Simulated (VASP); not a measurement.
# Ag3SI: electric field gradients

How much do local probes of Ag3SI depend on the functional? The cell has space group Pm-3m. The start is a cell from a database of measured crystal structures.

Main program and level: VASP 6.6.1; LDA; plane waves and PAW (I, Ag, S), in the first sound run; inputs show where later runs differ.

### Step 1. The starting structure

The structure is cubic, space group Pm-3m (No. 221). The conventional cell has a = 4.890 Å, b = 4.890 Å, c = 4.890 Å, α = 90.00°, β = 90.00°, γ = 90.00°. I has 12 Ag at 3.46 Å nearest. Ag has 2 S at 2.44 Å and 8 Ag at 3.46 Å and 4 I at 3.46 Å nearest. Nearest to S lie 6 Ag at 2.44 Å. Farther neighbours and most contacts between anions are not listed.

Coordinates:

```
I Ag S
1.0
     4.89000    0.00000    0.00000
     0.00000    4.89000    0.00000
     0.00000    0.00000    4.89000
I Ag S
1 3 1
Direct
  0.00000 0.00000 0.00000
  0.50000 0.50000 0.00000
  0.00000 0.50000 0.50000
  0.50000 0.00000 0.50000
  0.50000 0.50000 0.50000
```

### Step 2. Relaxation

The atoms are relaxed first inside the given cell, which is kept (ISIF = 2), since local probes depend on the positions.

INCAR reads:

```
SYSTEM = Ag3SI
PREC = Accurate
ENCUT = 400
EDIFF = 1E-06
NELM = 100
ISMEAR = 0
SIGMA = 0.05
LREAL = .FALSE.
ALGO = Normal
GGA = CA
NBANDS = 29
LWAVE = .FALSE.
LCHARG = .FALSE.
KPAR = 2
IBRION = 2
NSW = 60
ISIF = 2
EDIFFG = -0.01
```

POSCAR reads:

```
Ag3SI
1.0
    4.8900000000      0.0000000000      0.0000000000
    0.0000000000      4.8900000000      0.0000000000
    0.0000000000      0.0000000000      4.8900000000
I Ag S
1 3 1
Direct
    0.0000000000      0.0000000000      0.0000000000
    0.5000000000      0.5000000000      0.0000000000
    0.0000000000      0.5000000000      0.5000000000
    0.5000000000      0.0000000000      0.5000000000
    0.5000000000      0.5000000000      0.5000000000
```

KPOINTS reads:

```
Automatic mesh
0
Gamma
4 4 4
0 0 0
```

PAW data sets: I, Ag and S (PBE family, release 64).

Launch:

```
$ mpirun -np 2 vasp_std
```

Log:

```text
[banner, memory and clock lines left out]
running    2 mpi-ranks, on    1 nodes
 distrk:  each k-point on    1 cores,    2 groups
 distr:  one band on    1 cores,    1 groups

 POSCAR found type information on POSCAR I AgS
 POSCAR found :  3 types and       5 ions
|                                                                             |
|               ----> ADVICE to this user running VASP <----                  |
|                                                                             |
|     You enforced a specific xc type in the INCAR file but a different       |
|     [... a line on the potential file left out ...]
|     I HOPE YOU KNOW WHAT YOU ARE DOING!                                     |
|                                                                             |

 LDA part: xc-table for (Slater(with rela. corr.)+CA(PZ))
 , standard interpolation
 POSCAR, INCAR and KPOINTS ok, starting setup
 FFT: planning ... GRIDC
 FFT: planning ... GRID_SOFT
 FFT: planning ... GRID
 WAVECAR not read
 entering main loop
       N       E                     dE             d eps       ncg     rms          rms(c)
DAV:   1     0.232044570322E+03    0.23204E+03   -0.18551E+04   580   0.116E+03
DAV:   2    -0.798906546829E+01   -0.24003E+03   -0.22926E+03   667   0.266E+02
DAV:   3    -0.187395217606E+02   -0.10750E+02   -0.10632E+02   683   0.547E+01
DAV:   4    -0.188862105981E+02   -0.14669E+00   -0.14656E+00   625   0.702E+00
DAV:   5    -0.188885820649E+02   -0.23715E-02   -0.23713E-02   663   0.923E-01    0.120E+01
DAV:   6    -0.178404702995E+02    0.10481E+01   -0.45016E+00   613   0.191E+01    0.872E+00
DAV:   7    -0.178566852069E+02   -0.16215E-01   -0.54354E-01   610   0.381E+00    0.447E+00
DAV:   8    -0.178432329588E+02    0.13452E-01   -0.21743E-02   625   0.988E-01    0.976E-01
DAV:   9    -0.178418466400E+02    0.13863E-02   -0.31207E-03   618   0.475E-01    0.129E-01
DAV:  10    -0.178418676570E+02   -0.21017E-04   -0.69175E-04   635   0.113E-01    0.702E-02
DAV:  11    -0.178418619053E+02    0.57518E-05   -0.78563E-05   667   0.671E-02    0.264E-02
DAV:  12    -0.178418612482E+02    0.65711E-06   -0.10523E-05   661   0.293E-02    0.404E-03
DAV:  13    -0.178418612487E+02   -0.54297E-09   -0.58695E-07   333   0.551E-03
   1 F= -.17841861E+02 E0= -.17841861E+02  d E =-.178419E+02
 curvature:   0.00 expect dE= 0.000E+00 dE for cont linesearch  0.000E+00
 trial: gam= 0.00000 g(F)=  0.000E+00 g(S)=  0.000E+00 ort = 0.000E+00 (trialstep = 0.100E+01)
 search vector abs. value=  0.100E-09
 reached required accuracy - stopping structural energy minimisation
```

The job ended after 3.6 s (2 MPI ranks of Intel Xeon 6975P-C (Granite Rapids), shared host; peak memory 0.31 GiB; 6.1 s of CPU time).

The logs omit lines about the potential files and the build; timing stands in the text.

Parts of OUTCAR (step 2):

```text
ion  position               nearest neighbor table
   1  0.000  0.000  0.000-   2 3.46   3 3.46   4 3.46   3 3.46   4 3.46   2 3.46   3 3.46   3 3.46
                             2 3.46   4 3.46   4 3.46   2 3.46
   2  0.500  0.500  0.000-   5 2.44   5 2.44   4 3.46   1 3.46   3 3.46   4 3.46   3 3.46   1 3.46
                             4 3.46   4 3.46   1 3.46   3 3.46   3 3.46   1 3.46
   3  0.000  0.500  0.500-   5 2.44   5 2.44   4 3.46   1 3.46   1 3.46   2 3.46   1 3.46   4 3.46
                             1 3.46   2 3.46   4 3.46   2 3.46   2 3.46   4 3.46
   4  0.500  0.000  0.500-   5 2.44   5 2.44   3 3.46   1 3.46   1 3.46   2 3.46   2 3.46   3 3.46
                             2 3.46   2 3.46   1 3.46   3 3.46   1 3.46   3 3.46
   5  0.500  0.500  0.500-   2 2.44   3 2.44   4 2.44   2 2.44   4 2.44   3 2.44

  LATTYP: Found a simple cubic cell.
 ALAT       =     4.8900000000

 Subroutine GETGRP returns: Found 48 space group operations
 (whereof 48 operations were pure point group operations)

The static configuration has the point symmetry O_h .

 Found     10 irreducible k-points:

   k-points           NKPTS =     10   k-points in BZ     NKDIM =     10   number of bands    NBANDS=     29

   dimension x,y,z NGX =    32 NGY =   32 NGZ =   32
   dimension x,y,z NGXF=    64 NGYF=   64 NGZF=   64

   ENCUT  =  400.0 eV  29.40 Ry    5.42 a.u.   7.97  7.97  7.97*2*pi/ulx,y,z

   NELECT =      46.0000    total number of electrons

 k-points in reciprocal lattice and weights: Automatic mesh
   0.00000000  0.00000000  0.00000000       0.016
   0.25000000  0.00000000  0.00000000       0.094
   0.50000000  0.00000000  0.00000000       0.047
   0.25000000  0.25000000  0.00000000       0.188
   0.50000000  0.25000000  0.00000000       0.188
   0.50000000  0.50000000  0.00000000       0.047
   0.25000000  0.25000000  0.25000000       0.125
   0.50000000  0.25000000  0.25000000       0.188
   0.50000000  0.50000000  0.25000000       0.094
   0.50000000  0.50000000  0.50000000       0.016

 average (electrostatic) potential at core
       1 -90.0994       2 -72.9300       3 -72.9300       4 -72.9300       5 -86.7267

 E-fermi :   5.2960

 k-point     1 :       0.0000    0.0000    0.0000
  band No.  band energies     occupation
    ...
     19       2.1096      2.00000
     20       2.1739      2.00000
     21       3.3877      2.00000
     22       3.3877      2.00000
     23       3.3877      2.00000
     24       5.6688      0.00000
     25       6.9391      0.00000
     26       6.9391      0.00000
     27      12.5055      0.00000
     28      12.5055      0.00000
    ...

 k-point     2 :       0.2500    0.0000    0.0000
  band No.  band energies     occupation
    ...
     19       2.5059      2.00000
     20       2.5059      2.00000
     21       3.3240      2.00000
     22       3.6405      2.00000
     23       3.6405      2.00000
     24       7.0055      0.00000
     25       7.1421      0.00000
     26       8.0330      0.00000
     27      10.5275      0.00000
     28      11.1040      0.00000
    ...

 k-point     3 :       0.5000    0.0000    0.0000
  band No.  band energies     occupation
    ...
     19       2.9126      2.00000
     20       2.9126      2.00000
     21       3.2979      2.00000
     22       3.8366      2.00000
     23       3.8366      2.00000
     24       7.4856      0.00000
     25       8.2513      0.00000
     26       9.3331      0.00000
     27       9.4213      0.00000
     28      10.4151      0.00000
    ...

  Total       -2.2871761     -2.2871761     -2.2871761     -0.0000000      0.0000000      0.0000000
  in kB      -31.3388897    -31.3388897    -31.3388897     -0.0000000      0.0000000      0.0000000
  external PRESSURE =     -31.3388897 kB  Pullay stress =       0.0000000 kB

  energy-cutoff  :      400.00
  volume of cell :      116.93
      direct lattice vectors                 reciprocal lattice vectors
     4.890000000  0.000000000  0.000000000     0.204498978  0.000000000  0.000000000
     0.000000000  4.890000000  0.000000000     0.000000000  0.204498978  0.000000000
     0.000000000  0.000000000  4.890000000     0.000000000  0.000000000  0.204498978

 POSITION                                       TOTAL-FORCE (eV/Angst)
 -----------------------------------------------------------------------------------
      0.00000      0.00000      0.00000         0.000000      0.000000      0.000000
      2.44500      2.44500      0.00000         0.000000      0.000000      0.000000
      0.00000      2.44500      2.44500         0.000000      0.000000      0.000000
      2.44500      0.00000      2.44500         0.000000      0.000000      0.000000
      2.44500      2.44500      2.44500         0.000000      0.000000      0.000000
 -----------------------------------------------------------------------------------
    total drift:                                0.000000     -0.000000     -0.000000

  FREE ENERGIE OF THE ION-ELECTRON SYSTEM (eV)
  ---------------------------------------------------
  free  energy   TOTEN  =       -17.8418612487 eV

  energy  without entropy=      -17.8418612487  energy(sigma->0) =      -17.84186125

 reached required accuracy - stopping structural energy minimisation

[... 3 further parts left out ...]
```

CONTCAR:

```
Ag3SI
   1.00000000000000
     4.8899999999999997    0.0000000000000000    0.0000000000000000
     0.0000000000000000    4.8899999999999997    0.0000000000000000
     0.0000000000000000    0.0000000000000000    4.8899999999999997
  I               Ag              S
     1     3     1
Direct
     0.0000000000000000    0.0000000000000000    0.0000000000000000
     0.5000000000000000    0.5000000000000000    0.0000000000000000
     0.0000000000000000    0.5000000000000000    0.5000000000000000
     0.5000000000000000    0.0000000000000000    0.5000000000000000
     0.5000000000000000    0.5000000000000000    0.5000000000000000
```

The PAW data sets were made with PBE, though LDA sets exist; this is a small mismatch. The run keeps the 48 symmetry operations of its start, so it cannot find a distortion of lower symmetry.

The forces vanish from the start, and no atom moves.

Numbers from this step:

- free energy (TOTEN): -17.84 eV
- Fermi energy: 5.296 eV
- pressure: -3.134 GPa

The forces stay under 1e-4 eV/Å.

(Part 1 of 3 ends here.)

[Lines on the potential files, build, host, timing and source positions are cut from VASP's logs without a mark.]

[Logs are printed without paths, hosts, clocks, repeated set-up lines and the standing remarks that a program may print on its own settings, such as how far it seeks lower states.]

[Hosts, paths, dates, database ids (printed as entryN), source tags and the programs' standing remarks are cut or masked in the printed files.]
